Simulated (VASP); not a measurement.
**PtSe2 (Sudovikovite): molecular dynamics**

How do the atoms of PtSe2 (Sudovikovite) move at these temperatures? The start is a cell from a database of measured crystal structures.

Main program and level: VASP 6.6.1; r2SCAN; plane waves and PAW (Pt, Se).

This is a report of a sequence of runs, with most program output left out.

The database entry behind the starting cell has ideal inner coordinates that were not refined, so it need not match the best structure at ambient conditions.

## 1. The starting structure

The structure is trigonal, space group P-3m1 (No. 164). The conventional cell has a = 3.724 Å, b = 3.724 Å, c = 5.062 Å, α = 90.00°, β = 90.00°, γ = 120.00°. Nearest to Pt lie 6 Se at 2.49 Å. Nearest to Se lie 3 Pt at 2.49 Å. Farther neighbours and most contacts between anions are not listed.

Coordinates:

```
Pt Se
1.0
     3.72400    0.00000    0.00000
    -1.86200    3.22508    0.00000
     0.00000    0.00000    5.06200
Pt Se
1 2
Direct
  0.00000 0.00000 0.00000
  0.66667 0.33333 0.75000
  0.33333 0.66667 0.25000
```

## 2. Relax the host

First cell and atoms are relaxed at a raised cutoff, so that later runs start from this functional's own cell.

INCAR

```
SYSTEM = PtSe2
PREC = Accurate
ENCUT = 350
EDIFF = 1E-06
NELM = 120
ISMEAR = 0
SIGMA = 0.1
LREAL = .FALSE.
ALGO = Normal
METAGGA = R2SCAN
LASPH = .TRUE.
NBANDS = 17
LORBIT = 11
LWAVE = .FALSE.
LCHARG = .FALSE.
KPAR = 4
IBRION = 2
NSW = 40
ISIF = 3
EDIFFG = -0.02
POTIM = 0.4
```

POSCAR

```
PtSe2
1.0
    3.7240000000      0.0000000000      0.0000000000
   -1.8620000000      3.2250786037      0.0000000000
    0.0000000000      0.0000000000      5.0620000000
Pt Se
1 2
Direct
    0.0000000000      0.0000000000      0.0000000000
    0.6666666667      0.3333333333      0.7500000000
    0.3333333333      0.6666666667      0.2500000000
```

KPOINTS

```
Automatic mesh
0
Gamma
6 6 4
0 0 0
```

PAW data sets: Pt and Se (PBE family, release 64).

Launch:

```bash
$ mpirun -np 4 vasp_std
```

The job ended after 2 min (4 MPI ranks of Intel Xeon 6975P-C (Granite Rapids), shared host; peak memory 0.67 GiB; 7.9 min of CPU time).

The gap is read on the k-mesh alone, so it is an upper bound where the band edges lie off the mesh. The PAW data sets were made with PBE, which is usual practice but a small mismatch for other functionals. After so large a change of volume the plane waves of the start cell no longer fit, so the final stress carries a basis-set error. The run keeps the 12 symmetry operations of its start, so it cannot find a distortion of lower symmetry.

Step by step (22 of 31):

```
step  energy less that of the first step (eV)  largest force (eV/Å)  pressure (GPa)  volume (Å³)
   1                                   0.0000                0.3631            4.83        60.80
   2                                   0.0104                0.5809           -4.62        65.20
   4                                  -0.0308                0.0938            0.16        62.73
   5                                  -0.0336                0.1009            0.17        62.90
   7                                  -0.0460                0.1692            0.38        64.39
   8                                  -0.0496                0.1662           -0.04        64.99
  10                                  -0.0542                0.1157           -1.01        66.90
  11                                  -0.0561                0.0111           -0.56        67.23
  12                                  -0.0563                0.0348           -0.35        67.38
  14                                  -0.0576                0.0463            0.18        66.97
  15                                  -0.0577                0.0493            0.32        66.86
  17                                  -0.0581                0.0216            0.00        66.98
  18                                  -0.0582                0.0210            0.03        66.98
  20                                  -0.0583                0.0102            0.28        67.00
  21                                  -0.0583                0.0120            0.27        67.01
  22                                  -0.0584                0.0149            0.26        67.04
  24                                  -0.0585                0.0366            0.17        67.24
  25                                  -0.0586                0.0654            0.05        67.50
  27                                  -0.0587                0.0522            0.06        67.45
  28                                  -0.0589                0.0501           -0.03        67.59
  30                                  -0.0593                0.0238           -0.12        67.88
  31                                  -0.0593                0.0022            0.05        67.87
```

```
conventional cell, symmetrised  before  after   change
                         a (Å)   3.724  3.724   +0.0 %
                         b (Å)   3.724  3.724   +0.0 %
                         c (Å)   5.062  5.650  +11.6 %
              volume (Å³/atom)   20.27  22.62  +11.6 %
```

The atoms that moved most (Å, as changes of fractional coordinates times the final cell):

```
atom     dx     dy      dz  length
 Se3  0.000  0.000  -0.106   0.106
 Se2  0.000  0.000   0.106   0.106
```

Final coordinates:

```
Pt Se
1.0
     3.72422    0.00000    0.00000
    -1.86211    3.22527    0.00000
     0.00000    0.00000    5.65037
Pt Se
1 2
Direct
  0.00000 0.00000 0.00000
  0.66667 0.33333 0.76881
  0.33333 0.66667 0.23119
```

A gap read on the k-mesh alone can miss the band edges.

This step gave:

- electronic cycles: 188
- electrons: 22
- free energy (TOTEN): -81.4804 eV
- Fermi energy: 5.049 eV
- labelled metallic, from the levels on this mesh: no
- gap on the k-mesh: 0.6271 eV
- least direct gap on the k-mesh: 1.282 eV

The run ended after 31 ionic steps, 0.059 eV below its first step, once forces and stress met EDIFFG = -0.02.

An edge changed by 12 % against the database cell. Without a dispersion term, weakly bound directions of a crystal swell by this much or more.

## 3. Relax the host again, on a new basis

The volume changed by more than 5 %, so the plane waves of the start no longer fit; a second relaxation removes that error.

Changes to INCAR since step 2:

```diff
@@ -17,3 +17,3 @@
 IBRION = 2
-NSW = 40
+NSW = 30
 ISIF = 3
```

POSCAR

```
PtSe2
1.0
    3.7242162712      0.0000000000      0.0000000000
   -1.8621081356      3.2252659000      0.0000000000
    0.0000000000      0.0000000000      5.6503703679
Pt Se
1 2
Direct
    0.0000000000      0.0000000000      0.0000000000
    0.6666666667      0.3333333333      0.7688095300
    0.3333333333      0.6666666667      0.2311904700
```

KPOINTS is that of step 2.

Launch:

```bash
$ mpirun -np 4 vasp_std
```

Wall time 8 s (4 MPI ranks); peak memory 0.59 GiB; 30 s of CPU time.

Little changed from the start: no atom moved by 0.005 Å and no cell edge by 0.1 %.

This step gave:

| Quantity | Value |
| --- | --- |
| electronic cycles | 13 |
| free energy (TOTEN) | -81.4913 eV |
| gap on the k-mesh | 0.6264 eV |
| least direct gap on the k-mesh | 1.281 eV |

The start already met the threshold, so nothing moved.

## 4. Molecular dynamics

System of this step: PtSe2 (Sudovikovite). It takes space group P-3m1 (No. 164, trigonal). The conventional cell has a = 3.724 Å, b = 3.724 Å, c = 5.650 Å, α = 90.00°, β = 90.00°, γ = 120.00°. Nearest to Pt lie 6 Se at 2.52 Å. Nearest to Se lie 3 Pt at 2.52 Å. Farther neighbours and most contacts between anions are not listed.

Few k-points, a looser threshold and, at fixed cell, a modest cutoff make many steps affordable, at some cost in the accuracy of forces and more in that of pressure. The electronic smearing is set to the highest ionic temperature of the stage, and to no less than 300 K.

INCAR

```
SYSTEM = PtSe2
PREC = Normal
ENCUT = 220
EDIFF = 1E-04
NELM = 120
ISMEAR = -1
SIGMA = 0.1379
LREAL = Auto
ALGO = Normal
METAGGA = R2SCAN
LASPH = .TRUE.
NBANDS = 160
LWAVE = .FALSE.
LCHARG = .FALSE.
NCORE = 4
IBRION = 0
NSW = 200
POTIM = 2
TEBEG = 1600
TEEND = 1600
ISYM = 0
ISIF = 2
NELMIN = 4
MAXMIX = 40
NBLOCK = 1
RANDOM_SEED = 106046 0 0
NWRITE = 1
MDALGO = 1
ANDERSEN_PROB = 0.1
```

POSCAR

```
PtSe2
1.0
   -5.5863244068      3.2252659000      5.6503703679
    5.5863244068     -3.2252659000      5.6503703679
    5.5863244068      9.6757977000    -16.9511111037
Pt Se
12 24
Direct
    0.0000000000      0.0000000000      0.0000000000
    0.5000000000      0.5000000000      0.0000000000
    0.5000000000      0.0000000000      0.1666666667
    0.0000000000      0.5000000000      0.1666666667
    0.0000000000      0.0000000000      0.3333333333
    0.5000000000      0.5000000000      0.3333333333
    0.5000000000      0.0000000000      0.5000000000
    0.0000000000      0.5000000000      0.5000000000
    0.0000000000      0.0000000000      0.6666666667
    0.5000000000      0.5000000000      0.6666666667
    0.5000000000      0.0000000000      0.8333333333
    0.0000000000      0.5000000000      0.8333333333
    0.5510714316      0.7177380984      0.1666666667
    0.0510714317      0.2177380984      0.1666666667
    0.0510714317      0.7177380983      0.3333333333
    0.5510714317      0.2177380984      0.3333333333
    0.5510714316      0.7177380984      0.5000000000
    0.0510714317      0.2177380984      0.5000000000
    0.0510714316      0.7177380983      0.6666666667
    0.5510714316      0.2177380983      0.6666666667
    0.5510714316      0.7177380983      0.8333333333
    0.0510714316      0.2177380983      0.8333333333
    0.0510714317      0.7177380984      0.0000000000
    0.5510714317      0.2177380984      0.0000000000
    0.4489285684      0.2822619017      0.1666666667
    0.9489285684      0.7822619017      0.1666666667
    0.9489285683      0.2822619017      0.3333333333
    0.4489285684      0.7822619016      0.3333333333
    0.4489285684      0.2822619017      0.5000000000
    0.9489285684      0.7822619017      0.5000000000
    0.9489285683      0.2822619017      0.6666666667
    0.4489285684      0.7822619016      0.6666666667
    0.4489285683      0.2822619017      0.8333333333
    0.9489285683      0.7822619017      0.8333333333
    0.9489285683      0.2822619017      0.0000000000
    0.4489285684      0.7822619017      0.0000000000
```

KPOINTS

```
Automatic mesh
0
Gamma
1 1 1
0 0 0
```

Launch:

```bash
$ mpirun -np 4 vasp_gam
```

It took 42 min on 4 MPI ranks; peak memory 0.7 GiB; 2.8 h of CPU time.

Rows from the run:

```
time (fs)  T (K)  potential (meV/atom)
      2.0   1599                   0.0
     28.0   1710                  53.9
     56.0   1147                 181.8
     82.0   1550                 129.5
    108.0   1568                 194.4
    134.0   1621                 232.7
    162.0   1674                 245.8
    188.0   1535                 215.0
    214.0   1604                 225.2
    240.0   1321                 234.8
    268.0   1544                 261.3
    294.0   1788                 258.5
    320.0   1462                 248.7
    346.0   1337                 256.6
    374.0   1626                 236.4
    400.0   1393                 249.2
```

Mean square displacement at the end: Pt 0.10 Å², Se 0.14 Å².

Positions (Å) and forces (eV/Å) at 400.0 fs:

```xyz
36
Lattice="-5.586 3.225 5.650 5.586 -3.225 5.650 5.586 9.676 -16.951" Properties=species:S:1:pos:R:3:forces:R:3 pbc="T T T"
Pt    5.530    9.602   -5.871    0.362   -0.491   -0.408
Pt    5.253    9.647  -10.879    1.069    0.017   -1.122
Pt    3.704    0.005    5.520   -0.944   -0.736    1.547
Pt    4.068    0.163    0.218   -3.637    0.251   -0.989
Pt    1.962    3.057    5.599    0.299   -0.568    0.489
Pt    1.786    3.243    0.131    1.672    0.062   -1.282
Pt    5.703    3.030   -0.216   -0.414    1.788    0.376
Pt    5.432    3.278   -5.683    1.606   -1.702   -0.211
Pt    3.823    6.558  -11.156   -1.607    0.440   -0.377
Pt    3.828    6.060   -5.938   -1.458    3.894   -0.184
Pt    1.735    9.935  -11.006    0.515   -0.215   -1.558
Pt    7.397    6.554  -11.345   -0.106   -2.305   -1.722
Se    2.347    1.178    3.771   -0.295   -0.303    0.454
Se    2.095    1.043   -1.315   -0.074    0.120    0.671
Se    5.815    0.848   -1.327   -0.066    0.771   -0.028
Se   -0.032    4.087   -1.291    0.771    1.967   -0.184
Se    3.555    4.380   -1.027    1.287    0.114   -1.051
Se   -1.977    7.296   -1.510    1.268   -1.025    0.313
Se    7.704    4.568   -6.853   -0.591   -0.325    0.538
Se    1.926    7.376   -7.369   -0.171   -0.011    1.149
Se    5.737    7.295   -7.166   -0.455    0.581    0.691
Se    5.639    7.652  -12.684   -0.502    0.549    1.536
Se    3.760   -2.113    4.265   -0.402   -1.004    0.280
Se   -2.013    1.404    4.561    0.633   -1.428    0.984
Se    0.041    2.065    1.006   -2.676   -1.346    1.841
Se    0.138    2.292    6.996    0.764   -1.828    1.165
Se   -1.859    5.200    1.501   -0.304    0.540   -1.723
Se    3.865    2.282    1.327    0.010    0.395    0.375
Se    1.978    5.757   -4.240   -0.098   -0.535   -1.072
Se    1.558    5.338    1.511    0.112    0.820   -1.042
Se   -0.251    8.317   -4.381    1.804    0.705   -0.377
Se    5.535    5.382   -4.491   -0.484   -0.136    1.044
Se    3.299    8.764   -9.692    1.118   -0.624    0.478
Se    3.583    8.387   -4.717    0.738    0.128    0.062
Se    1.751   -0.486    1.731    0.505   -0.159   -0.601
Se    7.393    8.491  -10.020   -0.232    1.613   -0.016
```

Numbers from this step:

- electronic cycles: 817
- electrons: 264
- mean temperature over the second half: 1508 K
- mean potential energy over the second half: -26.74 eV/atom

The pair distribution g(r) has structure finer than the step of the table below, so its rows give means over 0.25 Å, whole bins alone (the curve runs from 0.0429 to 5.96 Å). Peaks (Å: height): Se-Se 3.643: 3.86, 5.100: 1.01; Se-Pt 2.443: 7.26, 4.500: 2.02; Pt-Pt 3.814: 4.92.

Second half of the stage. Pair distribution g(r) against r; means over each step:

```
r (Å)   Se-Se    Se-Pt   Pt-Pt
 1.75       0        0       0
 2.00       0  0.00645       0
 2.25       0     1.64       0
 2.50  4.5e-4     5.79       0
 2.75  0.0398     2.12       0
 3.00   0.464    0.343       0
 3.25    1.62   0.0713   0.190
 3.50    2.89   0.0166    2.68
 3.75    3.02   0.0295    4.44
 4.00    1.41    0.168    1.76
 4.25   0.344     1.11   0.239
 4.50   0.116     1.86       0
 4.75   0.340     1.66  0.0264
 5.00   0.905    0.818   0.155
 5.25   0.917    0.392   0.266
 5.50   0.510    0.935   0.289
 5.75   0.478     1.59   0.253
```

Beyond half the shortest lattice vector, 4.3 Å, g(r) counts periodic images.

From every step, with the plain mean of all displacements taken off; figures from the saved frames alone differ a little. Mean square displacement against time:

```
time (fs)  Pt (Å²)  Se (Å²)
       20   0.0062   0.0096
       40   0.0193   0.0286
       60   0.0316   0.0482
       80   0.0323   0.0467
      100   0.0333   0.0672
      120   0.0451   0.0822
      140   0.0584   0.0847
      160    0.064   0.0789
      180   0.0682   0.0862
      200   0.0741   0.0917
      220   0.0845    0.101
      240   0.0899    0.110
      260   0.0924     0.12
      280   0.0964    0.136
      300    0.102    0.125
      320    0.103    0.127
      340    0.103    0.134
      360   0.0993    0.139
      380   0.0978    0.141
```

## 5. Results

```
stage 1 (andersen, 1600 to 1600 K) : mean temperature over the second half 1508 K
```

What this shows: Over the second half of the last stage the temperature averages 1508 K, against a target of 1600 K at its end. The stage lasts 398 fs, and over its second half the mean square displacements average 0.096 Å² for Pt and 0.12 Å² for Se. The crystal is layered and no dispersion term is used, so the spacing and binding between its layers, and what hangs on them, are unreliable. In the last stage some displacements still grow at the end, so the places and amplitudes are not settled. The run is short and the cell small, so averages carry sampling noise and a crystal can overheat past its melting point. Pair distances beyond half the cell's width count periodic images.

[Lines on the potential files, build, host, timing and source positions are cut from VASP's logs without a mark.]

[Logs are printed without paths, hosts, clocks, repeated set-up lines and the standing remarks that a program may print on its own settings, such as how far it seeks lower states.]

[Hosts, paths, dates, database ids (printed as entryN), source tags and the programs' standing remarks are cut or masked in the printed files.]

[Runs that stopped without an error message from VASP are left out.]
